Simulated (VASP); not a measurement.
# A VASP study of InNi2SbO6 (PBEsol + U): structure first, properties next, part 2 of 2

Wanted: the relaxed cell of InNi2SbO6 and its properties. The start is a computed cell from the Materials Project.

VASP 6.6.1; PBEsol, DFT+U (Ni d 5 eV), spin-polarised from an antiferromagnetic start; plane waves and PAW (In_d, Ni, Sb, O).

Still holding for the runs below: The magnetic state follows from one typed start and may not be the lowest.

So far, gap on the k-mesh (eV): step 2 (full relaxation (PBEsol + U)) 1.58.

## Step 6: Density of states (PBEsol + U)

A density of states needs more k-points than a total energy, and tetrahedra (ISMEAR = -5) or a smearing that fits the mesh; LORBIT projects the states on the PAW spheres. The mesh is finer than in the run before.

INCAR reads:

```
SYSTEM = InNi2SbO6
PREC = Accurate
ENCUT = 520
EDIFF = 1E-06
NELM = 100
ISMEAR = -5
SIGMA = 0.05
LREAL = .FALSE.
ALGO = Normal
GGA = PS
NBANDS = 67
ISPIN = 2
MAGMOM = 0.003 1.701 -1.707 -0.003 0.005 0.005 0.005 -0.004 -0.004 -0.004
LDAU = .TRUE.
LDAUTYPE = 2
LDAUL = -1 2 -1 -1
LDAUU = 0 5 0 0
LDAUJ = 0 0 0 0
LDAUPRINT = 1
LASPH = .TRUE.
LMAXMIX = 4
LORBIT = 11
LWAVE = .FALSE.
LCHARG = .FALSE.
KPAR = 8
NEDOS = 2001
```

POSCAR reads:

```
InNi2SbO6
1.0
    2.5991060350      1.5006419776      4.6602525691
   -2.5991470921      1.5005708647      4.6602525691
    0.0000410571     -3.0012128423      4.6602525691
In Ni Sb O
1 2 1 6
Direct
    0.2065022235      0.2065022235      0.2065022235
    0.9995977795      0.9995977795      0.9995977795
    0.4944975019      0.4944975019      0.4944975019
    0.6966819362      0.6966819362      0.6966819362
    0.7827743529      0.0912585939      0.4079672835
    0.0912585939      0.4079672835      0.7827743529
    0.4079672835      0.7827743529      0.0912585939
    0.2966428013      0.8790321600      0.6214436973
    0.8790321600      0.6214436973      0.2966428013
    0.6214436973      0.2966428013      0.8790321600
```

KPOINTS reads:

```
Automatic mesh
0
Gamma
9 9 9
0 0 0
```

PAW data sets: In_d, Ni, Sb and O (PBE family, release 64).

Launch:

```sh
$ mpirun -np 8 vasp_std
```

Wall time 3.6 min (8 MPI ranks of Intel Xeon 6975P-C (Granite Rapids), shared host); peak memory 10 GiB; 29 min of CPU time.

This step gave:

| Quantity | Value |
| --- | --- |
| irreducible k-points | 125 |
| Fermi energy | 5.897 eV |
| pressure | -0.01025 GPa |
| valence top at k | -0.4444, 0, -0.1111 |
| gap on the k-mesh | 1.568 eV |

The density of states has structure finer than the step of the table below, so its rows give means over 1 eV, whole bins alone (the curve runs from -12.0 to 8.47 eV). Peaks (eV: height): total up -2.1: 7.27, -1.9: 8.22, -1.7: 7.92, -0.1: 8.91; total down -5.5: 7.51, -1.7: 7.17, -1.4: 9.14, 4.0: 7.38; O p up -1.4: 3.44, -1.0: 3.72, -0.8: 3.46, -0.1: 4.83; O p down -1.4: 4.74, -1.2: 3.57, -1.0: 3.16, -0.8: 2.91; Ni d up -2.1: 2.90, -1.9: 3.16, -1.7: 3.28, 3.8: 4.73.

States under -12.0 eV and over 8.5 eV are left out. Density of states against energy, zero at the valence-band top; means over each step; 7 of 20 lines; values in states/eV/cell:

```tsv
energy (eV)	total up	total down	O p up	O p down	Ni d up	Ni d down	Ni p up
-10	0	0	0	0	0	0	0
-9	0.221	0.247	0.0588	0.0654	0.00647	0.00858	7.4e-4
-8	0.779	0.753	0.198	0.190	0.0248	0.0331	0.00400
-7	0.216	0.218	0.0783	0.0788	0.0247	0.0261	0.00264
-6	2.22	2.44	0.737	0.779	0.624	0.773	0.0260
-5	3.40	2.93	1.15	0.975	1.07	0.924	0.0458
-4	2.92	3.31	1.06	1.17	0.864	1.01	0.0623
-3	4.46	4.31	1.47	1.43	1.90	1.78	0.0813
-2	5.63	5.62	2.27	2.37	2.09	1.97	0.101
-1	4.18	4.44	2.22	2.31	1.01	1.15	0.0553
0	1.98	1.75	1.04	0.909	0.570	0.520	0.0163
1	0	0	0	0	0	0	0
2	0.0588	0.0544	0.0173	0.0160	0.00170	9.4e-4	4.0e-4
3	0.750	0.387	0.176	0.120	0.284	0.0585	0.00452
4	2.19	2.56	0.438	0.499	1.32	1.52	0.0127
5	0.972	0.958	0.311	0.306	0.0379	0.0430	0.00594
6	0.0290	0.0429	0.00986	0.0147	7.9e-4	0.00168	1.1e-4
7	1.31	1.30	0.202	0.201	0.0174	0.0193	0.0352
```

The gap on this mesh is 1.57 eV. In the top eV of the valence band the largest shares in the PAW spheres are O p 53 % and Ni d 27 %; in the lowest eV of the conduction band, O p 30 %, O s 15 % and Sb s 14 %. The rest lies in smaller channels or between the spheres.

## Step 7: Vibrations at Γ (PBEsol + U)

Zone-centre modes test whether the atoms sit at a minimum within this cell. IBRION = 6 takes the force constants from differences of forces between displaced cells, so the forces must be tight.

Edit INCAR of step 6 so:

```diff
@@ -3,5 +3,5 @@
 ENCUT = 520
-EDIFF = 1E-06
+EDIFF = 1E-08
 NELM = 100
-ISMEAR = -5
+ISMEAR = 0
 SIGMA = 0.05
@@ -10,3 +10,3 @@
 GGA = PS
-NBANDS = 67
+NBANDS = 53
 ISPIN = 2
@@ -25,2 +25,6 @@
 KPAR = 8
-NEDOS = 2001
+IBRION = 6
+NFREE = 2
+POTIM = 0.015
+ISIF = 2
+NSW = 1
```

POSCAR is that of step 6.

KPOINTS reads:

```
Automatic mesh
0
Gamma
6 6 6
0 0 0
```

Launch:

```sh
$ mpirun -np 8 vasp_std
```

Elapsed: 47 min, on 8 MPI ranks; peak memory 13 GiB.

The last energy, forces, stress and levels in OUTCAR belong to the last displaced cell, not to the cell of POSCAR.

Numbers from this step:

- bands: 53
- irreducible k-points: 40
- pressure of the cell: -0.01097 GPa
- largest force of the cell: 0.006620 eV/Å

Transverse limit, no LO-TO splitting. Modes at Γ, with each element's share of the kinetic energy:

```tsv
mode	frequency (cm⁻¹)	symmetry	In %	Ni %	Sb %	O %
1	-0.2	acoustic	26	26	27	21
2	-0.2	acoustic	26	26	27	21
3	-0.1	acoustic	25	26	27	21
4	152.4	A	53	29	13	6
5	183.5	E	62	15	16	7
6	183.5	E	62	15	16	7
7	198.5	A	12	61	19	8
8	219.3	E	3	80	14	4
9	219.3	E	3	80	14	4
10	266.7	E	3	54	20	23
11	266.7	E	3	54	20	23
12	273.5	A	6	58	12	24
13	297.9	E	2	10	4	84
14	297.9	E	2	10	4	84
15	331.6	A	2	19	20	58
16	338.1	E	2	5	8	86
17	338.1	E	2	5	8	86
18	400.6	A	2	0	3	95
19	412.5	E	1	7	2	90
20	412.5	E	1	7	2	90
21	437.0	A	0	5	0	95
22	467.9	E	1	4	4	92
23	467.9	E	1	4	4	92
24	515.3	A	0	1	1	98
25	540.8	E	1	0	1	97
26	540.8	E	1	0	1	97
27	593.3	A	0	0	5	95
28	630.9	E	1	0	4	95
29	630.9	E	1	0	4	95
30	666.9	A	0	0	0	100
```

Displacements in mode 4 (152.4 cm⁻¹), the largest set to 1:
```
In1  0.00  0.00  1.00
Ni2  0.00  0.00  0.40
Ni3  0.00  0.00 -0.95
Sb4  0.00  0.00 -0.47
O5   0.17  0.03 -0.18
O6  -0.06 -0.16 -0.18
O7  -0.11  0.13 -0.18
O8   0.03 -0.31 -0.34
O9  -0.28  0.13 -0.34
O10  0.25  0.18 -0.34
```

Displacements in mode 5 (183.5 cm⁻¹), the largest set to 1:
```
In1 -1.00 -0.42  0.00
Ni2  0.55  0.43  0.00
Ni3  0.00  0.26  0.00
Sb4  0.53 -0.07  0.00
O5   0.30  0.05 -0.08
O6   0.48  0.27 -0.11
O7   0.20  0.32  0.18
O8   0.28  0.30 -0.02
O9  -0.25  0.24  0.10
O10  0.07 -0.18 -0.08
```

The three acoustic modes lie within 0.2 cm⁻¹ of zero, and all others are real. By the characters of their eigenvectors the optical modes sort into (cm⁻¹) Raman active: A 152, E 184, A 199, E 219, E 267, A 274, E 298, A 332, E 338, A 401 and more; infrared active: A 152, E 184, A 199, E 219, E 267, A 274, E 298, A 332, E 338, A 401 and more.

## Step 8: Volume scan with PBEsol + U, volume scale 0.94

An equation of state needs energies on both sides of the minimum, all on one mesh and cutoff.

Edit INCAR of step 7 so:

```diff
@@ -3,3 +3,3 @@
 ENCUT = 520
-EDIFF = 1E-08
+EDIFF = 1E-06
 NELM = 100
@@ -25,6 +25,2 @@
 KPAR = 8
-IBRION = 6
-NFREE = 2
-POTIM = 0.015
 ISIF = 2
-NSW = 1
```

Edit POSCAR of step 7 so:

```diff
@@ -2,5 +2,5 @@
 1.0
-    2.5991060350      1.5006419776      4.6602525691
-   -2.5991470921      1.5005708647      4.6602525691
-    0.0000410571     -3.0012128423      4.6602525691
+    2.5460481670      1.4700080354      4.5651186798
+   -2.5460883859      1.4699383742      4.5651186798
+    0.0000402190     -2.9399464096      4.5651186798
 In Ni Sb O
```

KPOINTS is that of step 7.

Launch:

```sh
$ mpirun -np 8 vasp_std
```

Run time: 49 s. Hardware: 8 MPI ranks; peak memory 4.2 GiB.

The scan keeps the cell's shape and the fractional positions fixed.

Numbers from this step:

| Property | Result |
| --- | --- |
| SCF cycles | 21 |
| free energy (TOTEN) | -60.1698 eV |
| Fermi energy | 7.097 eV |
| pressure | 13.95 GPa |
| valence top at k | -0.3333, 0.1667, 0 |
| gap on the k-mesh | 1.938 eV |
| least direct gap on the k-mesh | 2.032 eV |

Force by atom:

```tsv
atom	x (eV/Å)	y (eV/Å)	z (eV/Å)	size
In1	0.000	0.000	0.054	0.054
Ni2	0.000	0.000	-0.022	0.022
Ni3	0.000	0.000	-0.111	0.111
Sb4	0.000	0.000	0.289	0.289
O5	-0.252	0.215	0.148	0.363
O6	0.312	0.110	0.148	0.363
O7	-0.061	-0.326	0.148	0.363
O8	-0.254	-0.192	-0.219	0.386
O9	-0.039	0.316	-0.219	0.386
O10	0.293	-0.124	-0.219	0.386
```

The pressure here is 13.95 GPa.

## Step 9: Volume scan with PBEsol + U, volume scale 0.96

INCAR is that of step 8.

Edit POSCAR of step 8 so:

```diff
@@ -2,5 +2,5 @@
 1.0
-    2.5460481670      1.4700080354      4.5651186798
-   -2.5460883859      1.4699383742      4.5651186798
-    0.0000402190     -2.9399464096      4.5651186798
+    2.5639786744      1.4803605458      4.5972684621
+   -2.5640191766      1.4802903940      4.5972684621
+    0.0000405022     -2.9606509397      4.5972684621
 In Ni Sb O
```

KPOINTS is that of step 8.

Launch:

```sh
$ mpirun -np 8 vasp_std
```

The job ended after 60 s (8 MPI ranks; peak memory 4.5 GiB; 7.9 min of CPU time).

Numbers from this step:

| Property | Result |
| --- | --- |
| free energy (TOTEN) | -60.3270 eV |
| Fermi energy | 6.795 eV |
| pressure | 8.759 GPa |
| gap on the k-mesh | 1.811 eV |
| least direct gap on the k-mesh | 1.907 eV |

Force by atom:

```tsv
atom	x (eV/Å)	y (eV/Å)	z (eV/Å)	size
In1	0.000	0.000	0.035	0.035
Ni2	0.000	0.000	-0.013	0.013
Ni3	0.000	0.000	-0.074	0.074
Sb4	0.000	0.000	0.182	0.182
O5	-0.157	0.136	0.094	0.228
O6	0.196	0.068	0.094	0.228
O7	-0.039	-0.204	0.094	0.228
O8	-0.161	-0.122	-0.138	0.245
O9	-0.025	0.201	-0.138	0.245
O10	0.186	-0.079	-0.138	0.245
```

The pressure falls from 13.95 to 8.76 GPa.

The run ends at a pressure of 8.76 GPa, with forces up to 0.24 eV/Å.

## Step 10: Volume scan with PBEsol + U, volume scale 0.98

INCAR is that of step 9.

Edit POSCAR of step 9 so:

```diff
@@ -2,5 +2,5 @@
 1.0
-    2.5639786744      1.4803605458      4.5972684621
-   -2.5640191766      1.4802903940      4.5972684621
-    0.0000405022     -2.9606509397      4.5972684621
+    2.5816618447      1.4905702515      4.6289747638
+   -2.5817026263      1.4904996158      4.6289747638
+    0.0000407815     -2.9810698673      4.6289747638
 In Ni Sb O
```

KPOINTS is that of step 9.

Launch:

```sh
$ mpirun -np 8 vasp_std
```

Run time: 62 s. Hardware: 8 MPI ranks; peak memory 4.5 GiB.

The pressure falls from 8.76 to 4.13 GPa.

The run ends at a pressure of 4.13 GPa, with forces up to 0.12 eV/Å.

## Step 11: Volume scan with PBEsol + U, volume scale 1

INCAR is that of step 10.

Edit POSCAR of step 10 so:

```diff
@@ -2,5 +2,5 @@
 1.0
-    2.5816618447      1.4905702515      4.6289747638
-   -2.5817026263      1.4904996158      4.6289747638
-    0.0000407815     -2.9810698673      4.6289747638
+    2.5991060350      1.5006419776      4.6602525691
+   -2.5991470921      1.5005708647      4.6602525691
+    0.0000410571     -3.0012128423      4.6602525691
 In Ni Sb O
```

KPOINTS is that of step 10.

Launch:

```sh
$ mpirun -np 8 vasp_std
```

Wall time 64 s (8 MPI ranks); peak memory 4.6 GiB.

The pressure falls from 4.13 to -0.01 GPa.

The run ends at a pressure of -0.01 GPa, with forces up to 0.0066 eV/Å.

## Step 12: Volume scan with PBEsol + U, volume scale 1.02

INCAR is that of step 11.

Edit POSCAR of step 11 so:

```diff
@@ -2,5 +2,5 @@
 1.0
-    2.5991060350      1.5006419776      4.6602525691
-   -2.5991470921      1.5005708647      4.6602525691
-    0.0000410571     -3.0012128423      4.6602525691
+    2.6163191594      1.5105802936      4.6911160683
+   -2.6163604884      1.5105087097      4.6911160683
+    0.0000413290     -3.0210890033      4.6911160683
 In Ni Sb O
```

KPOINTS is that of step 11.

Launch:

```sh
$ mpirun -np 8 vasp_std
```

The job ended after 65 s (8 MPI ranks; peak memory 4.6 GiB).

The pressure falls from -0.01 to -3.70 GPa.

The run ends at a pressure of -3.70 GPa, with forces up to 0.10 eV/Å.

## Step 13: Volume scan with PBEsol + U, volume scale 1.04

INCAR is that of step 12.

Edit POSCAR of step 12 so:

```diff
@@ -2,5 +2,5 @@
 1.0
-    2.6163191594      1.5105802936      4.6911160683
-   -2.6163604884      1.5105087097      4.6911160683
-    0.0000413290     -3.0210890033      4.6911160683
+    2.6333087209      1.5203895314      4.7215787146
+   -2.6333503183      1.5203174827      4.7215787146
+    0.0000415974     -3.0407070140      4.7215787146
 In Ni Sb O
```

KPOINTS is that of step 12.

Launch:

```sh
$ mpirun -np 8 vasp_std
```

It took 67 s on 8 MPI ranks; peak memory 4.6 GiB; 8.7 min of CPU time.

The pressure falls from -3.70 to -6.99 GPa.

The run ends at a pressure of -6.99 GPa, with forces up to 0.20 eV/Å.

## Step 14: Volume scan with PBEsol + U, volume scale 1.06

A prediction first. A least-squares parabola for the 6 pressures of evenly scaled cells so far, P = -0.02 -196.1 t +475 t² GPa with t = ln(V/V₁) and V₁ the volume at scale 1, gives -9.84 GPa at t = +0.0583.

INCAR is that of step 13.

Edit POSCAR of step 13 so:

```diff
@@ -2,5 +2,5 @@
 1.0
-    2.6333087209      1.5203895314      4.7215787146
-   -2.6333503183      1.5203174827      4.7215787146
-    0.0000415974     -3.0407070140      4.7215787146
+    2.6500818401      1.5300738022      4.7516532752
+   -2.6501237025      1.5300012946      4.7516532752
+    0.0000418623     -3.0600750968      4.7516532752
 In Ni Sb O
```

KPOINTS is that of step 13.

Launch:

```sh
$ mpirun -np 8 vasp_std
```

Wall time 68 s (8 MPI ranks); peak memory 4.6 GiB; 8.9 min of CPU time.

The pressure falls from -6.99 to -9.93 GPa. The parabola predicted -9.84 GPa, +0.10 GPa off.

## Step 15: The series together

Times are for 8 MPI ranks of Intel Xeon 6975P-C (Granite Rapids), shared host. The series side by side:

```tsv
no.	volume scale	energy above the lowest point (meV/atom)	pressure (GPa)	gap on the k-mesh (eV)	time	memory (GiB)
1	0.94	27.83	13.95	1.938	49 s	4.2
2	0.96	12.11	8.759	1.811	60 s	4.5
3	0.98	3.07	4.127	1.692	62 s	4.5
4	1	0	-0.005509	1.578	64 s	4.6
5	1.02	2.26	-3.701	1.470	65 s	4.6
6	1.04	9.28	-6.994	1.368	67 s	4.6
7	1.06	20.54	-9.933	1.271	68 s	4.6
```

## Step 16: Fit for PBEsol + U

This step: Birch-Murnaghan fit, PBEsol, DFT+U (Ni d 5 eV); plane waves and PAW (VASP 6.6.1).

Derived from the runs above.

This step gave:

* pressure derivative of the bulk modulus: 4.666
* r.m.s. error of the fit: 1.72e-6 eV/atom
* minimum inside the sampled range: yes
* bulk modulus: 194.4 GPa
* equilibrium volume of the fit: 10.92 Å³/atom

Energy above the fitted minimum against volume:

```tsv
volume (Å³/atom)	energy above the fitted minimum (eV/atom)
10.251	0.0278
10.470	0.0121
10.688	0.00308
10.906	7.3e-6
11.124	0.00227
11.342	0.00929
11.560	0.0205
```

The fit over cells of fixed shape and fractional positions puts the volume +0.11 % from the relaxed one. At a finite cutoff and mesh the minimum of the energy and the zero of the stress don't quite coincide, and the relaxation stops at a threshold. The atoms bear forces along the scan, since they were held; freeing them would lower the modulus.

## Step 17: Optical spectrum (PBEsol + U)

This step: PBEsol, DFT+U (Ni d 5 eV), spin-polarised from an antiferromagnetic start; plane waves and PAW (In_d, Ni, Sb, O) (VASP 6.6.1).

LOPTICS sums transitions from filled to empty bands. The mesh is finer than in the run before. NBANDS is raised for it.

Edit INCAR of step 14 so:

```diff
@@ -10,3 +10,3 @@
 GGA = PS
-NBANDS = 53
+NBANDS = 117
 ISPIN = 2
@@ -25,2 +25,4 @@
 KPAR = 8
-ISIF = 2
+LOPTICS = .TRUE.
+NEDOS = 1500
+CSHIFT = 0.1
```

Edit POSCAR of step 14 so:

```diff
@@ -2,5 +2,5 @@
 1.0
-    2.6500818401      1.5300738022      4.7516532752
-   -2.6501237025      1.5300012946      4.7516532752
-    0.0000418623     -3.0600750968      4.7516532752
+    2.5991060350      1.5006419776      4.6602525691
+   -2.5991470921      1.5005708647      4.6602525691
+    0.0000410571     -3.0012128423      4.6602525691
 In Ni Sb O
```

KPOINTS reads:

```
Automatic mesh
0
Gamma
9 9 9
0 0 0
```

Launch:

```sh
$ mpirun -np 8 vasp_std
```

It took 6.4 min on 8 MPI ranks; peak memory 30 GiB; 51 min of CPU time.

These are independent-particle spectra without excitons or local fields. Their onset and peaks carry the functional's gap error, and fine structure and low peaks depend on the mesh and on CSHIFT.

Numbers from this step:

```
SCF cycles                     : 21
bands                          : 117
irreducible k-points           : 125
free energy (TOTEN)            : -60.4481 eV
Fermi energy                   : 6.100 eV
pressure                       : -0.009164 GPa
valence top at k               : -0.4444, 0, -0.1111
gap on the k-mesh              : 1.568 eV
least direct gap on the k-mesh : 1.676 eV
```

Imaginary dielectric function against photon energy; read off at these points:

```tsv
photon energy (eV)	xx	zz
0.00	0	0
0.50	0.0136	0.0131
1.00	0.0308	0.0297
1.50	0.0650	0.0590
2.00	0.255	0.235
2.50	0.640	0.763
3.00	1.23	1.36
3.50	2.18	2.09
4.00	3.62	3.06
4.16	4.10	3.26
4.50	3.75	3.69
5.00	3.89	4.12
5.36	4.81	4.07
5.50	4.61	3.86
6.00	3.94	3.58
6.50	3.29	2.69
7.00	3.25	2.61
7.50	3.56	2.82
8.00	3.80	3.25
8.50	3.56	3.08
9.00	3.94	3.30
9.50	3.64	3.53
9.76	3.48	3.60
10.00	3.35	3.53
10.50	2.99	3.09
11.00	2.75	2.81
11.50	2.75	2.80
12.00	2.79	3.02
12.50	2.90	2.91
13.00	2.83	2.91
13.50	2.80	3.17
14.00	2.92	3.35
14.50	3.04	3.22
14.69	3.09	3.14
15.00	2.96	3.04
15.50	2.78	2.99
16.00	2.64	2.78
16.50	2.34	2.46
17.00	2.09	2.10
17.50	1.85	1.77
18.00	1.64	1.55
18.50	1.31	1.33
19.00	1.16	1.17
19.50	1.03	1.08
20.00	0.895	0.975
20.50	0.803	0.895
21.00	0.731	0.790
21.50	0.725	0.722
22.00	0.680	0.689
22.50	0.643	0.715
23.00	0.646	0.654
23.50	0.590	0.618
24.00	0.489	0.503
24.50	0.524	0.501
```

The real dielectric function by photon energy:

```tsv
photon energy (eV)	xx	zz
0.0	5.19	5.00
0.5	5.22	5.03
1.0	5.33	5.13
1.5	5.55	5.34
2.0	5.92	5.74
2.5	6.41	6.28
3.0	6.68	6.28
3.5	6.79	6.48
4.0	6.51	5.76
4.5	4.95	5.18
5.0	5.02	4.35
5.5	3.58	3.27
6.0	3.13	3.10
6.5	2.97	2.52
7.0	3.26	3.27
7.5	2.93	3.29
8.0	2.74	3.06
8.5	2.57	2.71
9.0	2.09	2.69
9.5	1.59	2.41
10.0	1.37	1.82
10.5	1.24	1.42
11.0	1.31	1.63
11.5	1.49	1.82
12.0	1.40	1.55
12.5	1.29	1.47
13.0	1.09	1.46
13.5	0.966	1.37
14.0	0.939	0.942
14.5	0.767	0.588
15.0	0.317	0.328
15.5	0.123	0.147
16.0	-0.124	-0.195
16.5	-0.348	-0.481
17.0	-0.369	-0.499
17.5	-0.412	-0.537
18.0	-0.500	-0.482
18.5	-0.506	-0.396
19.0	-0.336	-0.324
19.5	-0.280	-0.210
20.0	-0.170	-0.147
20.5	-0.0954	-0.132
21.0	0.0255	-0.0430
21.5	0.0839	0.0375
22.0	0.154	0.142
22.5	0.180	0.153
23.0	0.271	0.212
23.5	0.164	0.116
24.0	0.299	0.234
24.5	0.375	0.282
```

## Step 18: Total energy, forces and stress (PBEsol + U) with a changed input

A single point gives energy, forces and stress at these settings. Some settings are moved from the usual, to see what they do.

Edit INCAR of step 17 so:

```diff
@@ -2,3 +2,3 @@
 PREC = Accurate
-ENCUT = 520
+ENCUT = 450
 EDIFF = 1E-06
@@ -10,3 +10,3 @@
 GGA = PS
-NBANDS = 117
+NBANDS = 53
 ISPIN = 2
@@ -25,4 +25,2 @@
 KPAR = 8
-LOPTICS = .TRUE.
-NEDOS = 1500
-CSHIFT = 0.1
+ISIF = 2
```

POSCAR is that of step 17.

KPOINTS reads:

```
Automatic mesh
0
Gamma
6 6 6
0 0 0
```

Launch:

```sh
$ mpirun -np 8 vasp_std
```

The job ended after 48 s (8 MPI ranks; peak memory 3.9 GiB; 6.3 min of CPU time).

The cutoff falls from 520 to 450 eV, which shrinks the basis; the stress suffers most (Pulay stress), and PAW energies need not rise evenly as the basis shrinks.

This step gave:

```
SCF cycles           : 22
bands                : 53
irreducible k-points : 40
free energy (TOTEN)  : -60.4640 eV
Fermi energy         : 6.130 eV
pressure             : -1.361 GPa
valence top at k     : -0.3333, 0.1667, 0
gap on the k-mesh    : 1.578 eV
```

Against the sound run “volume scan with PBEsol + U”, the energy at zero smearing moves by -1.6 meV an atom, the pressure by -1.36 GPa and the gap by +0.00 eV.

## Step 19: Outcome

```yaml
relaxed_volume: 10.91 Å³/atom
relaxed_conventional_cell_a_b_c: 5.198, 5.198, 13.981 Å; angles 90.0, 90.0, 120.0°
space_group_after_relaxing_within_0p02_a: R3 (No. 146)
moment_of_the_cell_9x9x9_mesh: 0 μB
largest_site_moment_9x9x9_mesh: -1.71 μB on Ni3
band_gap: 1.58 eV, indirect (least direct gap of that run 1.68 eV)
gap_among_the_points_of_the_dos_mesh_alone_an_upper_bound: 1.57 eV
highest_zone_centre_mode: 667 cm⁻¹
bulk_modulus_from_the_fit: 194 GPa
volume_from_the_fit: 10.9 Å³/atom
strongest_peak_of_eps_2_mean_over_directions: 5.36 eV
eps_1_at_zero_frequency_no_local_fields_mean: 5.12
```

With PBEsol + U, InNi2SbO6 relaxes to 10.91 Å³/atom in space group R3, has an indirect gap of 1.58 eV, keeps moments of up to 1.71 μB (9×9×9 mesh) and has a bulk modulus of 194 GPa at fixed shape and positions, an upper bound. Bands along the symmetry lines (PBEsol + U), spin up: The path shows an indirect gap of 1.58 eV (valence top between L and B1, conduction bottom at Γ). The least direct gap is 1.68 eV. Bands along the symmetry lines (PBEsol + U), spin down: On this path the gap is indirect, 1.62 eV, with the valence top at L and the conduction bottom at Γ. The least direct gap is 1.79 eV. Vibrations at Γ (PBEsol + U): The highest mode in this list at Γ, 666.9 cm⁻¹, is mostly motion of O (100 % of the kinetic energy). Spin-orbit coupling is left out, and with elements this heavy it would split and shift bands near the edges, and it can change the kind of a small gap. Only the typed magnetic starts were tried, so the magnetic ground state may differ and with it the other results. Modes at Γ alone can't show that the crystal is stable at other wave vectors, and the LO-TO splitting is not included. No search among competing phases was made, and a listed structure need not be the one stable at ambient conditions. All values are for a static lattice at zero temperature.

Computed beside measured:

| quantity | measured | PBEsol, DFT+U |
| --- | --- | --- |
| moment of Ni (spin part, within the PAW sphere) (μB) | 1.89 | 1.71 (-9.7 %) |

Measured values from arxiv:1304.0474 (2013).

How well it matches: The moment of Ni is off by -9.7 %.

[Lines on the potential files, build, host, timing and source positions are cut from VASP's logs without a mark.]

[Logs are printed without paths, hosts, clocks, repeated set-up lines and the standing remarks that a program may print on its own settings, such as how far it seeks lower states.]

[Hosts, paths, dates, database ids (printed as entryN), source tags and the programs' standing remarks are cut or masked in the printed files.]

[A measured line is paired with the nearest computed mode of its activity, which favours agreement.]

[In band tables of VASP the shares of atoms and orbitals are scaled to a sum of 1 inside the atoms' spheres.]
